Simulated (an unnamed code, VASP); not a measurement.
# Cross-check of Al2O3 between VASP and the unnamed code

Wanted: the spread between two codes on one cell, functional and k mesh. The cell is taken from a series of runs on this material, whose earlier steps may have relaxed, scaled, displaced or heated it; both programs get it as it stands.

Method: plane waves, with VASP 6.6.1 beside it; HSE06, in the unnamed code.

### 1. The structure

The structure is trigonal, space group R-3 (No. 148). The conventional cell has a = 4.795 Å, b = 4.795 Å, c = 13.362 Å, α = 90.00°, β = 90.00°, γ = 120.00°. Nearest to Al lie 6 O at 1.91 Å. Al has 6 O at 1.91 Å nearest. Nearest to Al lie 6 O at 1.82 to 2.01 Å. O has 4 Al at 1.82 to 2.01 Å nearest. Farther neighbours and most contacts between anions are not listed.

### 2. The unnamed code: single point, HSE06

The unnamed code runs on its default PAW (the set named soft_2) files.

A single point takes one fixed geometry, so differences don't come from the geometry; what else differs is listed under the comparison.

The input, input.yaml:

```yaml
crystal:
  lattice:
    - [2.397650167, 1.3842839693, 4.4541599196]
    - [-2.397650167, 1.3842839693, 4.4541599196]
    - [0.0, -2.7685679386, 4.4541599197]
  atoms:
    - { symbol: Al, position: [0.0, 0.0, 0.0] }
    - { symbol: Al, position: [0.5, 0.5, 0.5] }
    - { symbol: Al, position: [0.6936178942, 0.6936178942, 0.6936178942] }
    - { symbol: Al, position: [0.3063821058, 0.3063821058, 0.3063821058] }
    - { symbol: O, position: [0.39628992, 0.1077812259, 0.7210914213] }
    - { symbol: O, position: [0.8922187741, 0.2789085787, 0.60371008] }
    - { symbol: O, position: [0.2789085787, 0.60371008, 0.8922187741] }
    - { symbol: O, position: [0.7210914213, 0.39628992, 0.1077812259] }
    - { symbol: O, position: [0.1077812259, 0.7210914213, 0.39628992] }
    - { symbol: O, position: [0.60371008, 0.8922187741, 0.2789085787] }
kpoints:
  mp_grid: { grid: [4, 4, 4] }
hamiltonian:
  xc: hse06
scf:
  occupations: { method: fixed }
  n_extra_bands: 7
  lower_state_search: "off"
  convergence: { dr2_threshold: 1.0e-09 }
output:
  eigenvalues: true
basis:
  ecutwfc: 650
```

On the command line:

```sh
$ dft run input.yaml --threads 24 --pin off --max-ram 44236MiB --backend cpu --events-out ev --progress --plain --runs-dir out
```

Numbers of over 12 decimals in the logs are rounded to 6 here.

Output:

```text
scf.n_extra_bands = 7 over 24 filled bands (N_el = 48.0): the run solves 31 bands
Engine: dft, x86_64-unknown-linux-gnu
Pseudopotentials: kind: paw
Pseudopotential: Al, paw, valence charge 3, recommended cutoff 420 eV (normal), Al.paw
Pseudopotential: O, paw, valence charge 6, recommended cutoff 420 eV (normal), O.paw
Functional definition: HSE06
  parameter a = 0.25
  parameter omega = 0.11/bohr
  exchange = pbe_x - a*pbe_x_sr(omega) + a*exact_x_sr(omega)
  correlation = pbe_c
davidson cushion auto → on  (no smearing: the cushion is to keep the highest requested band from converging to the state above it; pin scf.eigensolver.cushion to override)
Crystal: 10 atoms, lattice volume = 88.701 Å³
Basis set: ecut = 650 eV, 3301 PW (Γ)
Bands: 31, of which v1, the nominal top of the filled ones, is band 24 counted from 1 (23 counted from 0)
Symmetry: 6 space group operations
Space group: R-3 (ITA 148), of the structure as read, at distance tolerance 4.5e-5 Å
k-points: 14 of 64
Non-local potential: Al, projectors of the file, l = 0: 2, l = 1: 2, l = 2: 1
Non-local potential: O, projectors of the file, l = 0: 2, l = 1: 2, l = 2: 1
PAW form: soft (Blöchl's): semilocal exchange-correlation on the pseudo side does not see the compensation charge
PAW frozen core: Al, regenerated for the run's functional, and the local potential with it (the file was generated under x = pbe(κ = 0.804, μ = 0.219515), c = pbe(β = 0.066725))
PAW frozen core: O, regenerated for the run's functional, and the local potential with it (the file was generated under x = pbe(κ = 0.804, μ = 0.219515), c = pbe(β = 0.066725))
PAW one-centre angular grid: Al, 110 points (default); XC on 64 Gauss nodes
PAW one-centre angular grid: O, 110 points (default); XC on 96 Gauss nodes
Initial density: superposition of atomic densities (neutral atoms: chi_scale 0, normalization atom), corrected by the library's trained network
Initial wavefunctions: pseudopotential atomic-orbital guess
Functional: x = pbe(κ = 0.804, μ = 0.219515), c = pbe(β = 0.066725), warm-up for x = pbe(κ = 0.804, μ = 0.219515) + 0.25 (exact − pbe) at short range (hse, ω = 0.207870 Å⁻¹), c = pbe(β = 0.066725); HSE06 as pw.x's `hse` composes it (authors' and Libxc's form: `xc: wpbeh`)
SCF iter   1: F=—  HF=-5568.920956 eV  |F-HF|=—  |Δ(HF+E_count)|=         —  Δρ=2.34e-3  dr2=2.44e-3  ethr=1.77e-3  ⟨swp⟩=9.4  Hψ=2429  notcnv=0
preconditioner: auto → none  [insulator: Δε(μ)=6.104 eV  Ē_g=16.717 eV  n_scr=20 (ndim 8)  ℏωp=27.3 eV  f_vac=0.003]
SCF iter   2: F=—  HF=-5568.923671 eV  |F-HF|=—  |Δ(HF+E_count)|=   2.72e-3  Δρ=1.13e-3  dr2=3.68e-4  ethr=5.08e-6  ⟨swp⟩=5.4  Hψ=1698  notcnv=0
SCF iter   3: F=-5568.924148 eV  HF=-5568.924132 eV  |F-HF|=1.57e-5  |Δ(HF+E_count)|=   4.61e-4  Δρ=4.64e-4  dr2=7.96e-5  ethr=7.66e-7  ⟨swp⟩=3.9  Hψ=1333  notcnv=0
SCF 1 stopped early in 3 iterations: F = -5568.924148 eV  dr2 = 7.96e-5
  greatest PAW one-centre occupation: 0.860 electrons in one spin orbital (limit 2), on the O atom at site 9 (counted from 0), in its partial waves of l = 0
Initial density: handed on by an earlier stage of this run
Initial wavefunctions: those handed on with the density
Functional: x = pbe(κ = 0.804, μ = 0.219515) + 0.25 (exact − pbe) at short range (hse, ω = 0.207870 Å⁻¹), c = pbe(β = 0.066725); HSE06 as pw.x's `hse` composes it (authors' and Libxc's form: `xc: wpbeh`)
Exchange kernel: α = 0.2500, screened, ω = 0.2079 Å⁻¹, Wigner–Seitz truncation, v(0) = 1043.8270 eV·Å³, q-mesh 4×4×4, nearest image of the exchange supercell L = 19.18 Å, pair-density grid 27×27×27, without the augmentation charges, whose exchange is taken in its separable form by FFT convolution over the k-point mesh (sized by the pseudopotential files, 36×36×40 at the most), smooth part of the exact exchange by density-matrix convolution
Frozen-core exchange: fock
SCF iter   1: F=—  HF=-5570.318937 eV  |F-HF|=—  |Δ(HF+E_count)|=         —  Δρ=7.63e-3  dr2=2.73e-2  ethr=1.66e-6  ⟨swp⟩=8.7  Hψ=2515  notcnv=0
preconditioner: auto → none  [insulator: Δε(μ)=7.943 eV  Ē_g=19.239 eV  n_scr=20 (ndim 8)  ℏωp=27.3 eV  f_vac=0.003]
SCF iter   2: F=—  HF=-5570.308290 eV  |F-HF|=—  |Δ(HF+E_count)|=   1.06e-2  Δρ=3.96e-3  dr2=5.55e-3  ethr=1.66e-6  ⟨swp⟩=4.3  Hψ=1639  notcnv=0
SCF iter   3: F=—  HF=-5570.321555 eV  |F-HF|=—  |Δ(HF+E_count)|=   1.33e-2  Δρ=1.49e-3  dr2=2.03e-3  ethr=1.66e-6  ⟨swp⟩=4.7  Hψ=1482  notcnv=0
SCF iter   4: F=—  HF=-5570.320929 eV  |F-HF|=—  |Δ(HF+E_count)|=   6.26e-4  Δρ=4.30e-4  dr2=1.75e-4  ethr=1.66e-6  ⟨swp⟩=4.0  Hψ=1485  notcnv=0
iter 5 solved again at ethr=5.13e-9 eV; its pass at ethr=2.70e-7 eV (dr2=2.46e-6 eV) is discarded
SCF iter   5: F=-5570.320880 eV  HF=-5570.320881 eV  |F-HF|=9.71e-7  |Δ(HF+E_count)|=   4.73e-5  Δρ=6.62e-5  dr2=1.47e-5  ethr=5.13e-9  ⟨swp⟩=4.4  Hψ=2404  notcnv=0
eigensolver tolerance schedule: the retry pair's looser diagonalisation over-reported the residual by 0.18 of it (diagonalisation noise at 0.18 of the residual, at the tolerance the schedule requests for it); recorded, not acted on — ethr = c·dr2/N_el stays at c = 1.0e-1
SCF 2 stopped early in 5 iterations: F = -5570.320880 eV  dr2 = 1.47e-5
  greatest PAW one-centre occupation: 0.863 electrons in one spin orbital (limit 2), on the O atom at site 9 (counted from 0), in its partial waves of l = 0
hybrid outer 1: dexx = +1.633e-2 eV, tail = 4.69e-5 eV
Exchange kernel: α = 0.2500, screened, ω = 0.2079 Å⁻¹, Wigner–Seitz truncation, v(0) = 1043.8270 eV·Å³, q-mesh 4×4×4, nearest image of the exchange supercell L = 19.18 Å, pair-density grid 27×27×27, without the augmentation charges, whose exchange is taken in its separable form by FFT convolution over the k-point mesh (sized by the pseudopotential files, 36×36×40 at the most), smooth part of the exact exchange by density-matrix convolution
Frozen-core exchange: fock
SCF iter   1: F=—  HF=-5570.321003 eV  |F-HF|=—  |Δ(HF+E_count)|=         —  Δρ=1.07e-4  dr2=9.63e-6  ethr=4.89e-7  ⟨swp⟩=4.7  Hψ=1093  notcnv=0
preconditioner: auto → none  [insulator: Δε(μ)=7.965 eV  Ē_g=19.229 eV  n_scr=20 (ndim 8)  ℏωp=27.3 eV  f_vac=0.006]
iter 2 solved again at ethr=3.72e-10 eV; its pass at ethr=1.94e-8 eV (dr2=1.78e-7 eV) is discarded
SCF iter   2: F=—  HF=-5570.321000 eV  |F-HF|=—  |Δ(HF+E_count)|=   3.12e-6  Δρ=2.11e-5  dr2=3.72e-7  ethr=3.72e-10  ⟨swp⟩=4.0  Hψ=2518  notcnv=0  defer=1
eigensolver tolerance schedule: the retry pair's looser diagonalisation over-reported the residual by 0.10 of it (diagonalisation noise at 0.10 of the residual, at the tolerance the schedule requests for it); recorded, not acted on — ethr = c·dr2/N_el stays at c = 1.0e-1
SCF iter   3: F=—  HF=-5570.321002 eV  |F-HF|=—  |Δ(HF+E_count)|=   1.84e-6  Δρ=1.44e-5  dr2=1.66e-7  ethr=3.38e-10  ⟨swp⟩=6.4  Hψ=1631  notcnv=0  defer=1
SCF iter   4: F=—  HF=-5570.321002 eV  |F-HF|=—  |Δ(HF+E_count)|=   5.59e-8  Δρ=1.73e-6  dr2=2.11e-9  ethr=3.34e-10  ⟨swp⟩=3.0  Hψ=1187  notcnv=0
SCF iter   5: F=-5570.321002 eV  HF=-5570.321002 eV  |F-HF|=1.05e-10  |Δ(HF+E_count)|=   1.51e-8  Δρ=1.04e-6  dr2=3.15e-10  ethr=2.05e-12  ⟨swp⟩=6.8  Hψ=1932  notcnv=0  defer=51
SCF 3 converged in 5 iterations: F = -5570.321002 eV  dr2 = 3.15e-10
hybrid outer 2: dexx = +2.050e-6 eV, tail = 4.37e-9 eV, Δε = 1.38e-3 eV (about 1.46e-5 eV left of the loop's levels)
hybrid SCF converged: 2 outer / 10 inner (+3 warm-up), last move |dexx| = 2.05e-6 eV, tail = 4.37e-9 eV
Stability not checked: this state was not tested for a lower state beside it, because the functional holds exact exchange (a hybrid, or Hartree-Fock), whose exchange loop this test does not read (fock_operator; see scf.lower_state_search)
Free energy (F): -5570.321002 eV
Frozen-core exchange: fock
Harris-Foulkes:  -5570.321002 eV  (|F-HF|=1.05e-10)
Internal energy: -5570.321002 eV  (E = F + TS)
E sigma→0 (E₀):  -5570.321002 eV
Fermi energy:    5.711801 eV
--- Per-component energies (eV) ---
  E_band       = -51.310448
  E_kinetic    = 1190.883530
  E_local      = -2137.278717  (includes V_loc(G=0)·N_el)
  E_nonlocal   = 316.774762
  E_hartree    = 799.939627
  E_xc         = -494.752890
  E_vxc        = -557.556922  (∫ρ·V_xc dr)
  E_exx        = -136.313445  (= α·E_x^exact, valence–valence)
  E_paw        = -2806.579073  (= ΣΔE_a)
  E_vpaw       = -191.387853  (= ΣTr[D̂ρ^β])
  E_aug_tail   = 0.002749  (compensation charges beyond the density's cutoff)
  E_ewald      = -2302.658194
  E_core_change = -0.339352  (= ΣΔE_core)
  E_smearing   = -0.000000  (= −TS)
  E_closure    = -0.000000  (closes the sum)
  Σ components = -5570.321002   (vs F -5570.321002, Δ=0.00e0)
--- Band table (eV; the first three rows and the last of 14) ---
  k-point 0: bands = [... 20 lower, 4.8898, 5.7034, 5.7085, 5.7085, 13.6759, 16.6982, 18.7518, 19.5153, ... 3 higher]
  k-point 1: bands = [... 20 lower, 4.7896, 5.2103, 5.5913, 5.6684, 14.9259, 17.5191, 17.8158, 18.5693, ... 3 higher]
  k-point 2: bands = [... 20 lower, 4.6803, 4.7834, 5.4622, 5.4693, 16.8668, 17.0104, 17.2690, 17.4548, ... 3 higher]
  k-point 13: bands = [... 20 lower, 4.8659, 4.8659, 5.6461, 5.6461, 16.0230, 16.0380, 18.3937, 19.2961, ... 3 higher]
```

It took 5.6 s on 24 threads of Intel Xeon 6975P-C (Granite Rapids), shared host; peak memory 3 GiB.

Reading the cycles: dr2 is the Hartree energy of the density residual (eV), the measure of convergence; HF is the Harris–Foulkes estimate of the energy, which meets the free energy F at convergence.

(Part 1 of 2 ends here.)

[Lines on the potential files, build, host, timing and source positions are cut from VASP's logs without a mark.]

[Logs are printed without paths, hosts, clocks, repeated set-up lines and the standing remarks that a program may print on its own settings, such as how far it seeks lower states.]

[Hosts, paths, dates, database ids (printed as entryN), source tags and the programs' standing remarks are cut or masked in the printed files.]

[VASP runs that did not converge can be left out without a line of their own.]
